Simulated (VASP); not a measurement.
# NaHCO2 (C2/c) in VASP: notebook

The runs below take NaHCO2 through single point, relaxation of cell and atoms, with PBEsol.

Everything below comes from runs of VASP 6.6.1. Logs are shortened: lines on timing, memory, paths and dates and some standing lists are left out, and cuts for length are marked.

### 1 The cell of the first run

The structure is monoclinic, space group C2/c (No. 15). Conventional cell: a = 6.172 Å, b = 6.901 Å, c = 6.119 Å, α = 90.00°, β = 116.64°, γ = 90.00°. Within 3.2 Å of Na (site symmetry 2) lie 6 O at 2.39 to 2.49 Å and 5 C at 2.81 to 3.19 Å and 3 H at 2.98 to 3.12 Å. H (site symmetry 2) has 1 C at 1.12 Å within 1.5 Å. C (site symmetry 2) has 1 H at 1.12 Å and 2 O at 1.26 Å within 1.5 Å. O (site symmetry 1) has 1 C at 1.26 Å within 1.7 Å.

### 2 Single point, PBEsol

Contents of INCAR:

```
ALGO     = Normal         # electronic algorithm
EDIFF    = 1E-6           # SCF threshold, eV
ENCUT    = 520            # plane-wave cutoff, eV
GGA      = PS             # functional
ISIF     = 2              # what is computed and relaxed
ISMEAR   = 0              # smearing method
LASPH    = True           # aspherical terms in the spheres
LCHARG   = False          # write CHGCAR
LREAL    = False          # projectors in reciprocal space
LWAVE    = False          # write WAVECAR
NBANDS   = 35             # bands
NELM     = 80             # most SCF steps
PREC     = Accurate       # precision mode
SIGMA    = 0.02           # smearing width, eV
```

Contents of KPOINTS:

```
k-points
0
Gamma
  4 4 4
```

Contents of POSCAR:

```
NaHCO2
1.0
    3.0861248914     -3.4506316553     -0.0127412856
    3.0861248914      3.4506316553     -0.0127412856
   -2.7212099305      0.0000000000      5.4811563500
Na H C O
2 2 2 4
Direct
    0.1388269964      0.8611730036      0.7500000000
    0.8611730036      0.1388269964      0.2500000000
    0.5701593746      0.4298406254      0.7500000000
    0.4298406254      0.5701593746      0.2500000000
    0.7321773092      0.2678226908      0.7500000000
    0.2678226908      0.7321773092      0.2500000000
    0.9620455253      0.3290779753      0.6881124468
    0.6709220247      0.0379544747      0.8118875532
    0.3290779753      0.9620455253      0.1881124468
    0.0379544747      0.6709220247      0.3118875532
```

Potentials or basis: VASP PAW PBE potentials, release 64 (Na_pv, H, C, O).

Started as:

```sh
> cat potpaw_PBE.64/Na_pv/POTCAR potpaw_PBE.64/H/POTCAR potpaw_PBE.64/C/POTCAR potpaw_PBE.64/O/POTCAR > POTCAR
> mpirun -np 1 vasp_std > vasp.out
```

OUTCAR:

```text
EDIFF = 1E-6
   ENCUT = 520
   GGA = PS
   ISIF = 2
   ISMEAR = 0
   LASPH = True
   LREAL = False
   NELM = 80
   PREC = Accurate

 ion  position               nearest neighbor table
   1  0.139  0.861  0.750-
   2  0.861  0.139  0.250-
   3  0.570  0.430  0.750-   5 1.12
   4  0.430  0.570  0.250-   6 1.12
   5  0.732  0.268  0.750-   3 1.12   7 1.26   8 1.26
   6  0.268  0.732  0.250-   4 1.12   9 1.26  10 1.26
   7  0.962  0.329  0.688-   5 1.26
   8  0.671  0.038  0.812-   5 1.26
   9  0.329  0.962  0.188-   6 1.26
  10  0.038  0.671  0.312-   6 1.26

  LATTYP: Found a base centered monoclinic cell.
 ALAT       =     6.1723023859
 B/A-ratio  =     1.1181019463
 C/A-ratio  =     0.9914423326
 COS(beta)  =    -0.4483738894

  Lattice vectors:

 A1 = (   3.0861248914,  -3.4506316553,  -0.0127412856)
 A2 = (   3.0861248914,   3.4506316553,  -0.0127412856)
 A3 = (  -2.7212099305,   0.0000000000,   5.4811563500)

Analysis of symmetry for initial positions (statically):
=====================================================================
 Subroutine PRICEL returns:
 Original cell was already a primitive cell.

 Routine SETGRP: Setting up the symmetry group for a
 base centered monoclinic supercell.

 Subroutine GETGRP returns: Found  4 space group operations
 (whereof  2 operations were pure point group operations)
 out of a pool of  4 trial point group operations.

The static configuration has the point symmetry S_2 .
 The point group associated with its full space group is C_2h.

Analysis of symmetry for dynamics (positions and initial velocities):
=====================================================================
 Subroutine PRICEL returns:
 Original cell was already a primitive cell.

 Routine SETGRP: Setting up the symmetry group for a
 base centered monoclinic supercell.

 Subroutine GETGRP returns: Found  4 space group operations
 (whereof  2 operations were pure point group operations)
 out of a pool of  4 trial point group operations.

The dynamic configuration has the point symmetry S_2 .
 The point group associated with its full space group is C_2h.

 Subroutine INISYM returns: Found  4 space group operations
 (whereof  2 operations are pure point group operations),
 and found     1 'primitive' translations

----------------------------------------------------------------------------------------

                                     Primitive cell

  volume of cell :     116.4993

  direct lattice vectors                    reciprocal lattice vectors
     3.086124891 -3.450631655 -0.012741286     0.162348243 -0.144901007  0.080600447
     3.086124891  3.450631655 -0.012741286     0.162348243  0.144901007  0.080600447
    -2.721209931  0.000000000  5.481156350     0.000754777  0.000000000  0.182817975

  length of vectors
     4.629383113  4.629383113  6.119481875     0.232055350  0.232055350  0.182819533

  position of ions in fractional coordinates (direct lattice)
     0.138826996  0.861173004  0.750000000
     0.861173004  0.138826996  0.250000000
     0.570159375  0.429840625  0.750000000
     0.429840625  0.570159375  0.250000000
     0.732177309  0.267822691  0.750000000
     0.267822691  0.732177309  0.250000000
     0.962045525  0.329077975  0.688112447
     0.670922025  0.037954475  0.811887553
     0.329077975  0.962045525  0.188112447
     0.037954475  0.670922025  0.311887553

  ion indices of the primitive-cell ions
   primitive index   ion index
                 1           1
                 2           2
                 3           3
                 4           4
                 5           5
                 6           6
                 7           7
                 8           8
                 9           9
                10          10

----------------------------------------------------------------------------------------

 KPOINTS: k-points

Automatic generation of k-mesh.
 Grid dimensions read from file:
 generate k-points for:    4    4    4

 Generating k-lattice:

  Cartesian coordinates                     Fractional coordinates (reciprocal lattice)
     0.040587061 -0.036225252  0.020150112     0.250000000  0.000000000 -0.000000000
     0.040587061  0.036225252  0.020150112     0.000000000  0.250000000 -0.000000000
     0.000188694  0.000000000  0.045704494    -0.000000000 -0.000000000  0.250000000

  Length of vectors
     0.058013838  0.058013838  0.045704883

  Shift w.r.t. Gamma in fractional coordinates (k-lattice)
     0.000000000  0.000000000  0.000000000

 Subroutine IBZKPT returns following result:
 ===========================================

 Found     24 irreducible k-points:

 Following reciprocal coordinates:
            Coordinates               Weight
  0.000000  0.000000  0.000000      1.000000
  0.250000  0.000000  0.000000      4.000000
  0.500000  0.000000  0.000000      2.000000
  0.250000  0.250000  0.000000      2.000000
  0.500000  0.250000 -0.000000      4.000000
 -0.250000  0.250000  0.000000      2.000000
[... 16 lines left out ...]
 -0.250000  0.250000  0.500000      2.000000
  0.500000  0.500000  0.500000      1.000000
   k-points           NKPTS =     24   k-points in BZ     NKDIM =     24   number of bands    NBANDS=     35
   number of dos      NEDOS =    301   number of ions     NIONS =     10
   total plane-waves  NPLWV =  62208
   dimension x,y,z NGX =    36 NGY =   36 NGZ =   48
   dimension x,y,z NGXF=    72 NGYF=   72 NGZF=   96
   ions per type =               2   2   2   4
   NGX,Y,Z   is equivalent  to a cutoff of  12.93, 12.93, 13.04 a.u.
   NGXF,Y,Z  is equivalent  to a cutoff of  25.86, 25.86, 26.08 a.u.
 SYSTEM =  unknown system
   PREC   = accura    normal or accurate (medium, high low for compatibility)
   ISTART =      0    job   : 0-new  1-cont  2-samecut
   ICHARG =      2    charge: 1-file 2-atom 10-const
   ISPIN  =      1    spin polarized calculation?
   LNONCOLLINEAR =      F non collinear calculations
   LSORBIT =      F    spin-orbit coupling
   LASPH  =      T    aspherical Exc in radial PAW
   ENCUT  =  520.0 eV  38.22 Ry    6.18 a.u.   8.61  8.61 11.38*2*pi/ulx,y,z
   NELM   =     80;   NELMIN=  2; NELMDL= -5     # of ELM steps
   EDIFF  = 0.1E-05   stopping-criterion for ELM
   LREAL  =      F    real-space projection
   EDIFFG = 0.1E-04   stopping-criterion for IOM
   NSW    =      0    number of steps for IOM
   IBRION =     -1    ionic relax: 0-MD 1-quasi-New 2-CG
   NFREE  =      0    steps in history (QN), initial steepest desc. (CG)
   ISIF   =      2    stress and relaxation
   ISYM   =      2    0-nonsym 1-usesym 2-fastsym
   POTIM  = 0.5000    time-step for ionic-motion
   TEBEG  =    0.0;   TEEND  =   0.0 temperature during run
   PSTRESS=    0.0 pullay stress
   NELECT =      48.0000    total number of electrons
   NUPDOWN=      -1.0000    fix difference up-down
   EMIN   =  10.00;   EMAX   =-10.00  energy-range for DOS
   EFERMI =   0.00;   METHOD = LEGACY
   ISMEAR =     0;   SIGMA  =   0.02  broadening in eV -4-tet -1-fermi 0-gaus
   EFERMI_NEDOS =   21; number of points for ismear=-14 and -15
   IALGO  =     38    algorithm
   IMIX   =      4    mixing-type and parameters
     AMIX     =   0.40;   BMIX     =  1.00
     AMIX_MAG =   1.60;   BMIX_MAG =  1.00
  volume/ion in A,a.u.               =      11.65        78.62
  Fermi-wavevector in a.u.,A,eV,Ry     =   1.218188  2.302041 20.190788  1.483981
  Thomas-Fermi vector in A             =   2.353483
   LORBIT       =      0    0 simple, 1 ext, 2 COOP (PROOUT), +10 PAW based schemes
   GGA     = PS    functional components
   LHFCALC =     F    Hartree Fock is set to
   AEXX    =    0.0000 exact exchange contribution
   IVDW    =     0    specifies the selected vdW correction
   LEPSILON=     F    determine dielectric tensor
   LRPA    =     F    only Hartree local field effects (RPA)
 non-spin polarized calculation
 Gauss-broadening in eV      SIGMA  =   0.02
  energy-cutoff  :      520.00
  volume of cell :      116.50
 maximum number of plane-waves:      3166
 NGX is ok and might be reduce to    36
   NGX = 17   NGY = 17   NGZ = 23

 number of electron      48.0000013 magnetization

 Free energy of the ion-electron system (eV)
  ---------------------------------------------------
  ext. energy  EPLUGINS =         0.00000000
  ---------------------------------------------------
  free energy    TOTEN  =       -62.16458289 eV

  energy without entropy =      -62.16458289  energy(sigma->0) =      -62.16458289

 E-fermi :  -0.8936     XC(G=0):  -8.6189

 val. band max:       -1.0641883935   @ k =  -0.2500   0.5000   0.2500
 cond. band min:       3.7638009088   @ k =   0.5000   0.5000   0.0000
 fundamental gap:      4.8279893023
 Fermi energy:        -0.8936233671

 k-point     1 :       0.0000    0.0000    0.0000
  band No.  band energies     occupation
      1     -21.6108      2.00000
      2     -21.5767      2.00000
      3     -21.5449      2.00000
      4     -21.5040      2.00000
      5     -21.4865      2.00000
      6     -21.4711      2.00000
[... 27 lines left out ...]
     34      11.5992      0.00000
     35      13.0757      0.00000

 k-point     2 :       0.2500    0.0000    0.0000
  band No.  band energies     occupation
      1     -21.7088      2.00000
      2     -21.6571      2.00000
      3     -21.5373      2.00000
      4     -21.4996      2.00000
      5     -21.4926      2.00000
      6     -21.4823      2.00000
[... 27 lines left out ...]
     34      11.2726      0.00000
     35      12.4018      0.00000
[... 796 lines left out ...]
     34      10.9778      0.00000
     35      11.8365      0.00000

 k-point    24 :       0.5000    0.5000    0.5000
  band No.  band energies     occupation
      1     -21.8085      2.00000
      2     -21.8085      2.00000
      3     -21.5155      2.00000
      4     -21.5155      2.00000
      5     -21.4851      2.00000
      6     -21.4851      2.00000
[... 27 lines left out ...]
     34      11.4223      0.00000
     35      12.1021      0.00000

------------------------ aborting loop because EDIFF is reached ----------------------------------------

  FORCE on cell =-STRESS in cart. coord.  units (eV):
  Direction    XX          YY          ZZ          XY          YZ          ZX
  --------------------------------------------------------------------------------------
  -------------------------------------------------------------------------------------
  Total        1.2531690      0.3203781      0.0241023      0.0000000      0.0000000     -0.4518716
  in kB       17.2344340      4.4060585      0.3314718      0.0000000      0.0000000     -6.2144463
  external PRESSURE =       7.3239881 kB  Pullay stress =       0.0000000 kB

 VOLUME and BASIS-vectors are now :
 -----------------------------------------------------------------------------
  energy-cutoff  :      520.00
  volume of cell :      116.50
      direct lattice vectors                 reciprocal lattice vectors
     3.086124891 -3.450631655 -0.012741286     0.162348243 -0.144901007  0.080600447
     3.086124891  3.450631655 -0.012741286     0.162348243  0.144901007  0.080600447
    -2.721209931  0.000000000  5.481156350     0.000754777  0.000000000  0.182817975

 POSITION                                       TOTAL-FORCE (eV/Angst)
 -----------------------------------------------------------------------------------
      1.04522      2.49255      4.09813         0.000000     -0.007336      0.000000
      2.40582     -2.49255      1.35755         0.000000      0.007336      0.000000
      1.04522     -0.48419      4.09813         0.000000      0.012262      0.000000
      2.40582      0.48419      1.35755         0.000000     -0.012262      0.000000
      1.04522     -1.60232      4.09813         0.000000      0.314566      0.000000
      2.40582      1.60232      1.35755         0.000000     -0.314566      0.000000
      2.11207     -2.18414      3.75520         0.308719     -0.157681     -0.098686
     -0.02164     -2.18414      4.44105        -0.308719     -0.157681      0.098686
      3.47267      2.18414      1.01462         0.308719      0.157681     -0.098686
      1.33897      2.18414      1.70047        -0.308719      0.157681      0.098686
 -----------------------------------------------------------------------------------
    total drift:                                0.000000      0.000000     -0.000000

  FREE ENERGIE OF THE ION-ELECTRON SYSTEM (eV)
  ---------------------------------------------------
  free  energy   TOTEN  =       -62.1645828891 eV

  energy  without entropy=      -62.1645828891  energy(sigma->0) =      -62.16458289
```

It took 46 s on 1 thread of Intel Xeon 6975P-C (Granite Rapids), shared host; peak memory 0.27 GiB.

Results:

| Item | Value |
| --- | --- |
| Free energy | -62.1646 eV |
| Pressure | 0.7 GPa |
| Largest force | 0.360 eV/Å |
| Band gap on the k mesh | 4.83 eV (least direct gap 4.90 eV) |

Forces in eV/Å, atoms in the order of the input:
```
Na   0.000 -0.007  0.000
Na   0.000  0.007  0.000
H    0.000  0.012  0.000
H    0.000 -0.012  0.000
C    0.000  0.315  0.000
C    0.000 -0.315  0.000
O    0.309 -0.158 -0.099
O   -0.309 -0.158  0.099
O    0.309  0.158 -0.099
O   -0.309  0.158  0.099
```

Stress tensor (GPa, compression positive):
```
 1.72  0.00 -0.62
 0.00  0.44  0.00
-0.62  0.00  0.03
```

Levels at points of the mesh, in eV from the valence-band top:
| k point | band 20 | band 21 | band 22 | band 23 | band 24 | band 25 | band 26 | band 27 | band 28 | band 29 |
| --- | --- | --- | --- | --- | --- | --- | --- | --- | --- | --- |
| (0.00, 0.00, 0.00) | -0.86 | -0.76 | -0.74 | -0.29 | -0.27 | 5.46 | 5.54 | 6.60 | 9.37 | 9.45 |
| (0.50, 0.00, 0.00) | -1.17 | -0.53 | -0.43 | -0.38 | -0.06 | 5.31 | 5.33 | 7.50 | 7.59 | 9.33 |
| (0.50, 0.50, 0.00) | -0.77 | -0.35 | -0.17 | -0.10 | -0.07 | 4.83 | 5.54 | 7.12 | 7.61 | 9.26 |
| (0.00, 0.00, 0.50) | -1.03 | -0.56 | -0.56 | -0.46 | -0.46 | 5.50 | 5.50 | 7.61 | 7.61 | 9.80 |
| (0.50, 0.00, 0.50) | -0.72 | -0.67 | -0.59 | -0.26 | -0.08 | 5.09 | 5.45 | 7.23 | 8.15 | 8.65 |
| (0.50, 0.50, 0.50) | -1.06 | -0.27 | -0.27 | -0.18 | -0.18 | 5.13 | 5.13 | 7.53 | 7.53 | 9.28 |

Caveat: the PAW data sets were made with another functional, which shifts forces and pressure a little.

### 3 Relaxation of cell and atoms, PBEsol

This run uses another cell than the first one, of 12.17 Å³/atom.

Contents of INCAR:

```
PREC = Accurate ; ENCUT = 600
EDIFF = 1E-6 ; ISMEAR = 0
SIGMA = 0.02 ; LREAL = False
LASPH = True ; NELM = 80
ALGO = Normal ; ISIF = 3
LWAVE = False ; LCHARG = False
GGA = PS ; IBRION = 2
NSW = 80 ; EDIFFG = -0.005
```

Contents of KPOINTS:

```
regular mesh
0
Gamma
  4 4 4
```

Contents of POSCAR:

```
NaHCO2
1.0
    3.1512670000     -3.4539930000      0.0000000000
    3.1512670000      3.4539930000      0.0000000000
   -2.7555600000      0.0000000000      5.5925870000
Na H C O
2 2 2 4
Direct
    0.1374720000      0.8625280000      0.7500000000
    0.8625280000      0.1374720000      0.2500000000
    0.5622960000      0.4377040000      0.7500000000
    0.4377040000      0.5622960000      0.2500000000
    0.7234220000      0.2765780000      0.7500000000
    0.2765780000      0.7234220000      0.2500000000
    0.9455040000      0.3296250000      0.6803100000
    0.6703750000      0.0544960000      0.8196900000
    0.3296250000      0.9455040000      0.1803100000
    0.0544960000      0.6703750000      0.3196900000
```

Potentials or basis: VASP PAW PBE potentials, release 64 (Na_pv, H, C, O).

Started as:

```sh
> cat potpaw_PBE.64/Na_pv/POTCAR potpaw_PBE.64/H/POTCAR potpaw_PBE.64/C/POTCAR potpaw_PBE.64/O/POTCAR > POTCAR
> mpirun -np 1 vasp_std > vasp.out
```

It took 25 min on 1 thread of Intel Xeon 6975P-C (Granite Rapids), shared host; peak memory 0.33 GiB.

Results (log left out):

| Item | Value |
| --- | --- |
| Free energy | -62.1979 eV |
| Relaxed volume | 11.45 Å³/atom |
| Relaxed cell | a = 4.606 Å, b = 4.606 Å, c = 6.090 Å, α = 107.84°, β = 107.84°, γ = 95.32° |
| Space group after relaxing (to 0.1 Å) | C2/c (No. 15) |
| Energy gained by relaxing | 3.4 meV/atom |
| Ionic steps | 59 |
| Pressure after relaxing | 0.0 GPa |
| Largest force after relaxing | 0.004 eV/Å |
| Band gap on the k mesh | 4.74 eV (least direct gap 4.83 eV) |

Forces on the atoms (eV/Å):
```
Na   0.000 -0.003  0.000
Na   0.000  0.003  0.000
H    0.000 -0.001  0.000
H    0.000  0.001  0.000
C    0.000 -0.004  0.000
C    0.000  0.004  0.000
O    0.000 -0.003 -0.001
O    0.000 -0.003  0.001
O    0.000  0.003 -0.001
O    0.000  0.003  0.001
```

Step by step:
| step | energy change (eV) | largest force (eV/Å) | pressure (GPa) | volume (Å³) |
| --- | --- | --- | --- | --- |
| 1 | 0.0000 | 0.3012 | -1.49 | 121.74 |
| 3 | -0.0043 | 0.1920 | -0.73 | 121.28 |
| 5 | -0.0261 | 0.0598 | -0.41 | 117.29 |
| 7 | -0.0278 | 0.0916 | -0.26 | 115.98 |
| 9 | -0.0293 | 0.0581 | 0.15 | 115.40 |
| 11 | -0.0295 | 0.0682 | -0.06 | 115.36 |
| 13 | -0.0302 | 0.1204 | -0.05 | 115.17 |
| 15 | -0.0316 | 0.0461 | 0.03 | 114.89 |
| 17 | -0.0320 | 0.0238 | 0.05 | 114.63 |
| 19 | -0.0321 | 0.0208 | 0.05 | 114.60 |
| 21 | -0.0323 | 0.0234 | -0.02 | 114.57 |
| 23 | -0.0325 | 0.0758 | -0.08 | 114.54 |
| 25 | -0.0328 | 0.0293 | 0.04 | 114.49 |
| 27 | -0.0328 | 0.0190 | 0.04 | 114.48 |
| 29 | -0.0329 | 0.0538 | -0.09 | 114.53 |
| 31 | -0.0329 | 0.0284 | -0.06 | 114.51 |
| 33 | -0.0332 | 0.0781 | -0.16 | 114.50 |
| 35 | -0.0332 | 0.0688 | -0.12 | 114.49 |
| 37 | -0.0333 | 0.0266 | 0.04 | 114.42 |
| 39 | -0.0334 | 0.0333 | -0.01 | 114.44 |
| 41 | -0.0334 | 0.0419 | 0.04 | 114.45 |
| 43 | -0.0334 | 0.0151 | 0.01 | 114.45 |
| 45 | -0.0334 | 0.0092 | 0.00 | 114.46 |
| 47 | -0.0335 | 0.0119 | 0.03 | 114.46 |
| 49 | -0.0335 | 0.0341 | -0.05 | 114.52 |
| 51 | -0.0335 | 0.0221 | -0.04 | 114.53 |
| 53 | -0.0335 | 0.0118 | -0.01 | 114.55 |
| 55 | -0.0335 | 0.0060 | 0.01 | 114.54 |
| 57 | -0.0335 | 0.0089 | 0.01 | 114.53 |
| 59 | -0.0336 | 0.0038 | 0.01 | 114.53 |

Final structure:
```yaml
crystal:
  lattice:
    - [3.10198, -3.40414, -0.01619]
    - [3.10198, 3.40414, -0.01619]
    - [-2.74186, 0.00000, 5.43751]
  atoms:
    - { symbol: Na, position: [0.13622, 0.86378, 0.75000] }
    - { symbol: Na, position: [0.86378, 0.13622, 0.25000] }
    - { symbol: H, position: [0.56070, 0.43930, 0.75000] }
    - { symbol: H, position: [0.43930, 0.56070, 0.25000] }
    - { symbol: C, position: [0.72478, 0.27522, 0.75000] }
    - { symbol: C, position: [0.27522, 0.72478, 0.25000] }
    - { symbol: O, position: [0.95573, 0.33415, 0.68761] }
    - { symbol: O, position: [0.66585, 0.04427, 0.81239] }
    - { symbol: O, position: [0.33415, 0.95573, 0.18761] }
    - { symbol: O, position: [0.04427, 0.66585, 0.31239] }
```

Levels at points of the mesh, in eV from the valence-band top:
```tsv
k point	band 21	band 22	band 23	band 24	band 25	band 26	band 27	band 28
(0.00, 0.00, 0.00)	-0.75	-0.74	-0.30	-0.29	5.36	5.53	6.68	9.40
(0.50, 0.00, 0.00)	-0.56	-0.43	-0.39	-0.06	5.27	5.29	7.59	7.60
(0.50, 0.50, 0.00)	-0.34	-0.16	-0.14	-0.09	4.74	5.52	7.23	7.56
(0.00, 0.00, 0.50)	-0.55	-0.55	-0.48	-0.48	5.44	5.44	7.70	7.70
(0.50, 0.00, 0.50)	-0.66	-0.60	-0.28	-0.08	4.99	5.42	7.30	8.23
(0.50, 0.50, 0.50)	-0.27	-0.27	-0.20	-0.20	5.10	5.10	7.56	7.56
```

Caveat: the PAW data sets were made with another functional, which shifts forces and pressure a little. A k mesh can miss the band edges.
